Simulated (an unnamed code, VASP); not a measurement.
# Be14C8N in two plane-wave programs, part 2 of 2

Wanted: the spread between two codes on one cell, functional and k mesh.  The structure shown is the end of the VASP relaxation below.

VASP 6.6.1 and the unnamed code.

So far: Set-up; VASP: relaxation, PBE.

## 3. The unnamed code: single point, PBE

Level of this step: the unnamed code beside VASP: Kohn-Sham DFT, plane waves, PBE (unnamed code).

The unnamed code runs on its default PAW (the set named soft_2) files.

The same cell, functional, mesh and smearing now go to the unnamed code, which takes its cutoff from its data sets.

Contents of input.yaml:

```yaml
crystal:
  lattice:
    - [0.0, 4.33, 4.33]
    - [4.33, 0.0, 4.33]
    - [4.33, 4.33, 0.0]
  atoms:
    - { symbol: C, position: [0.9929066, 0.99358009, 0.0205546] }
    - { symbol: C, position: [0.99300991, 0.99346694, 0.49374101] }
    - { symbol: C, position: [0.00649788, 0.50246097, 0.99594109] }
    - { symbol: C, position: [0.04850091, 0.45889042, 0.49679976] }
    - { symbol: C, position: [0.50173509, 0.00695268, 0.99616685] }
    - { symbol: C, position: [0.46300297, 0.04724344, 0.49537712] }
    - { symbol: C, position: [0.51533525, 0.51592269, 0.97151186] }
    - { symbol: C, position: [0.51548969, 0.51584896, 0.49837289] }
    - { symbol: Be, position: [0.37680643, 0.37904272, 0.87260519] }
    - { symbol: Be, position: [0.36624383, 0.87776307, 0.36783549] }
    - { symbol: Be, position: [0.36603337, 0.87743668, 0.88986095] }
    - { symbol: Be, position: [0.87750878, 0.36656336, 0.36681855] }
    - { symbol: Be, position: [0.87736561, 0.36694295, 0.88994117] }
    - { symbol: Be, position: [0.88652275, 0.89920584, 0.35756482] }
    - { symbol: Be, position: [0.88784792, 0.88727805, 0.86277635] }
    - { symbol: Be, position: [0.13122173, 0.13062743, 0.11954059] }
    - { symbol: Be, position: [0.14143913, 0.63133062, 0.10394332] }
    - { symbol: Be, position: [0.14185036, 0.63137244, 0.62382695] }
    - { symbol: Be, position: [0.63110898, 0.1430035, 0.10074636] }
    - { symbol: Be, position: [0.63101686, 0.14289447, 0.62603785] }
    - { symbol: Be, position: [0.62113914, 0.62189569, 0.12914224] }
    - { symbol: Be, position: [0.61676746, 0.61510522, 0.63473002] }
    - { symbol: "N", position: [0.25573592, 0.25338979, 0.49600688] }
total_charge: 1
hamiltonian:
  xc: pbe
  pseudopotentials: { kind: paw }
kpoints:
  mp_grid: { grid: [2, 2, 2] }
scf:
  occupations: { method: gaussian, width: 0.05 }
  n_extra_bands: 9
output:
  forces: true
  eigenvalues: true
```

Launch:

```sh
> dft run input.yaml --threads 8 --pin off --max-ram 18432MiB --backend cpu --events-out ev --progress --plain --runs-dir out
```

Numbers of over 12 decimals in the logs are rounded to 6 here.

Output:

```text
scf.n_extra_bands = 9 over 32 filled bands (N_el = 64.0): the run solves 41 bands
Engine: dft, aarch64-unknown-linux-gnu
Pseudopotentials: kind: paw
Pseudopotential: C, paw, valence charge 4, recommended cutoff 420 eV (normal), C.paw
Pseudopotential: Be, paw, valence charge 2, recommended cutoff 420 eV (normal), Be.paw
Pseudopotential: N, paw, valence charge 5, recommended cutoff 420 eV (normal), N.paw
Functional definition: PBE
  parameter kappa = 0.804
  parameter beta = 0.066725
  exchange = pbe_x(kappa = kappa, mu = beta*pi^2/3)
  correlation = pbe_c(beta = beta)
Crystal: 23 atoms, lattice volume = 162.365 Å³
Basis set: ecut = 420 eV, 3143 PW (Γ), exchange–correlation on 90×90×90 points (8 copies of the dense FFT grid, shifted against one another)
Bands: 41, of which v1, the nominal top of the filled ones, is band 32 counted from 1 (31 counted from 0)
Symmetry: 1 space group operations
Space group: P1 (ITA 1), of the structure as read, at distance tolerance 5.5e-5 Å
k-points: 8
Non-local potential: C, projectors of the file, l = 0: 2, l = 1: 2, l = 2: 1
Non-local potential: Be, projectors of the file, l = 0: 2, l = 1: 2, l = 2: 1
Non-local potential: N, projectors of the file, l = 0: 2, l = 1: 2, l = 2: 1
PAW form: soft (Blöchl's): semilocal exchange-correlation on the pseudo side does not see the compensation charge
PAW one-centre angular grid: C, 110 points (default); XC on 64 Gauss nodes
PAW one-centre angular grid: Be, 110 points (default); XC on 64 Gauss nodes
PAW one-centre angular grid: N, 110 points (default); XC on 64 Gauss nodes
Initial density: superposition of atomic densities (neutral atoms scaled as one to the charged cell's electrons: chi_scale 0, normalization atom), corrected by the library's trained network
Initial wavefunctions: pseudopotential atomic-orbital guess
Functional: x = pbe(κ = 0.804, μ = 0.219515), c = pbe(β = 0.066725)
SCF iter   1: F=—  HF=-3698.031542 eV  |F-HF|=—  |Δ(HF+E_count)|=         —  Δρ=1.40e-2  dr2=5.88e-1  ethr=1.77e-3  ⟨swp⟩=11.6  Hψ=2079  notcnv=0  defer=7
preconditioner: auto → Resta (q_TF=auto, 2.336 Å⁻¹)  ε∞=5.9  [insulator: Δε(μ)=0.770 eV  Ē_g=10.563 eV  σ=0.050 eV  W_gap=1.00  n_scr=26 (ndim 8)  ℏωp=23.3 eV  f_vac=0.000  D(μ)=0.00/eV (n_scr^D=0)  ε∞_Penn≈5.9]
SCF iter   2: F=—  HF=-3697.893502 eV  |F-HF|=—  |Δ(HF+E_count)|=   1.38e-1  Δρ=5.54e-3  dr2=1.11e-1  ethr=9.18e-4  ⟨swp⟩=2.8  Hψ=625  notcnv=0  defer=20
SCF iter   3: F=—  HF=-3697.864279 eV  |F-HF|=—  |Δ(HF+E_count)|=   2.92e-2  Δρ=1.55e-3  dr2=6.48e-3  ethr=1.73e-4  ⟨swp⟩=2.5  Hψ=538  notcnv=0  defer=27
SCF iter   4: F=—  HF=-3697.862575 eV  |F-HF|=—  |Δ(HF+E_count)|=   1.70e-3  Δρ=2.52e-4  dr2=1.33e-4  ethr=1.01e-5  ⟨swp⟩=2.2  Hψ=532  notcnv=0  defer=23
SCF iter   5: F=—  HF=-3697.862574 eV  |F-HF|=—  |Δ(HF+E_count)|=   5.86e-7  Δρ=6.59e-5  dr2=5.93e-6  ethr=2.07e-7  ⟨swp⟩=2.0  Hψ=539  notcnv=0  defer=23
SCF iter   6: F=—  HF=-3697.862573 eV  |F-HF|=—  |Δ(HF+E_count)|=   1.27e-6  Δρ=1.23e-5  dr2=2.66e-7  ethr=9.26e-9  ⟨swp⟩=2.0  Hψ=562  notcnv=0  defer=23
SCF iter   7: F=-3697.862573 eV  HF=-3697.862573 eV  |F-HF|=1.18e-9  |Δ(HF+E_count)|=   5.98e-8  Δρ=2.61e-6  dr2=1.04e-8  ethr=1.56e-10  ⟨swp⟩=11.4  Hψ=1642  notcnv=0
SCF 1 converged in 7 iterations: F = -3697.862573 eV  dr2 = 1.04e-8
  greatest PAW one-centre occupation: 0.822 electrons in one spin orbital (limit 2), on the N atom at site 22 (counted from 0), in its partial waves of l = 0
SCF converged after 7 iterations
Free energy (F): -3697.862573 eV
Harris-Foulkes:  -3697.862573 eV  (|F-HF|=1.18e-9)
Internal energy: -3697.862573 eV  (E = F + TS)
E sigma→0 (E₀):  -3697.862573 eV
Fermi energy:    8.888266 eV
--- Per-component energies (eV) ---
  E_band       = 135.204902
  E_kinetic    = 1147.628160
  E_local      = -1071.651547  (includes V_loc(G=0)·N_el)
  E_nonlocal   = 321.895884
  E_hartree    = 335.128832
  E_xc         = -718.668368
  E_vxc        = -840.840376  (∫ρ·V_xc dr)
  E_paw        = -1754.975533  (= ΣΔE_a)
  E_vpaw       = -92.084741  (= ΣTr[D̂ρ^β])
  E_aug_tail   = 0.000148  (compensation charges beyond the density's cutoff)
  E_ewald      = -1957.220150
  E_smearing   = -0.000000  (= −TS)
  E_closure    = -0.000000  (closes the sum)
  E_deformation_potential = 18.580776  (in the stress; not in F)
  Σ components = -3697.862573   (vs F -3697.862573, Δ=0.00e0)
--- Forces (eV/Å), atoms counted from 1 ---
  atom   1  C      0.01621406     0.02111770    -0.01967810
  atom   2  C     -0.00963924    -0.01177222    -0.01518158
  atom   3  C     -0.00373155     0.00951433    -0.00030114
  atom   4  C     -0.05856439     0.05716656     0.00116865
  atom   5  C      0.00756206    -0.00747360     0.00199444
  atom   6  C      0.03680692    -0.03391389     0.00538797
  atom   7  C     -0.00833317    -0.00746213     0.00194447
  atom   8  C      0.01032371     0.00674950     0.00843444
  atom   9  Be    -0.00120614    -0.00427048     0.00727171
  atom  10  Be    -0.02044938    -0.02492144    -0.01543452
  atom  11  Be     0.01738437     0.00680461    -0.00344248
  atom  12  Be    -0.00906182    -0.00665279    -0.00547064
  atom  13  Be     0.00194900     0.02261035    -0.01131376
  atom  14  Be     0.01128667    -0.01767002     0.05132523
  atom  15  Be     0.00527995     0.00143361    -0.00712867
  atom  16  Be     0.00167470    -0.00477789    -0.00965583
  atom  17  Be    -0.00796863    -0.00526333     0.01702611
  atom  18  Be     0.01056404     0.01275908     0.00604443
  atom  19  Be    -0.00471248    -0.01321968     0.01869258
  atom  20  Be     0.02062529     0.00820656     0.01887053
  atom  21  Be    -0.00445188    -0.00144669    -0.00291294
  atom  22  Be     0.00328751    -0.01884102    -0.03892911
  atom  23  N     -0.01483553     0.01133115    -0.00870872
  max |Σ_I F_I| component: 8.26e-6 eV/Å
--- Band table (eV; the first three rows and the last of 8) ---
  k-point 0: bands = [... 28 lower, 7.8974, 8.0663, 8.1988, 8.6871, 10.1769, 10.6271, 10.6959, 10.8257, ... 5 higher]
  k-point 1: bands = [... 28 lower, 6.4777, 6.7337, 8.2489, 8.2591, 9.7261, 10.4266, 11.0790, 12.7156, ... 5 higher]
  k-point 2: bands = [... 28 lower, 7.5737, 7.5936, 7.8223, 8.4293, 9.3370, 10.0193, 11.7048, 12.6964, ... 5 higher]
  k-point 7: bands = [... 28 lower, 6.4785, 6.7340, 8.2483, 8.2597, 9.7270, 10.4278, 11.0789, 12.7144, ... 5 higher]
```

Elapsed: 0.81 s, on 8 threads of Arm Neoverse V2, shared host; peak memory 0.62 GiB; 4.3 s of CPU time.

## 4. Side by side

Known differences besides the PAW data sets themselves: the cutoff is 420 eV in the unnamed code and 400 eV in VASP (PREC = Normal, projectors in real space); VASP leaves aspherical gradient terms in its spheres out (LASPH is not set), the unnamed code keeps them. Total energies have different zeros and are not compared.

Compared:

| quantity | unnamed code | VASP | difference |
| --- | --- | --- | --- |
| gap on the k mesh (eV) | 0.406 | 0.401 | +0.006 |

At this near-relaxed geometry the largest component of a force difference is 75 meV/Å.

## 5. Further runs

The difference is large enough to ask for its cause, so further runs change the set-up of one program at a time, as the table lists.

| run | r.m.s. force difference (meV/Å) |
| --- | --- |
| as above | 20 |
| unnamed code's larger PAW set (cutoff 1007 eV) | 25 |
| norm-conserving potentials (cutoff 1800 eV) | 28 |

Wall times of the further runs, in the table's order: the unnamed code 4.1 s and the unnamed code 5.9 s, on 8 threads of Arm Neoverse V2, shared host.

## 6. What came out

| Property | Result |
| --- | --- |
| r.m.s. force difference (single point, PBE) | 20 meV/Å |

The r.m.s. force difference is 20 meV/Å (single point, PBE), beyond the 12 meV/Å picked in this series as the mark of a large difference. For single point, PBE: no further run halves the r.m.s. force difference; only the unnamed code's side was varied. Differences of this kind measure data sets and numerical settings, not the functional's error against experiment.

[Lines on the potential files, build, host, timing and source positions are cut from VASP's logs without a mark.]

[Logs are printed without paths, hosts, clocks, repeated set-up lines and the standing remarks that a program may print on its own settings, such as how far it seeks lower states.]

[Hosts, paths, dates, database ids (printed as entryN), source tags and the programs' standing remarks are cut or masked in the printed files.]
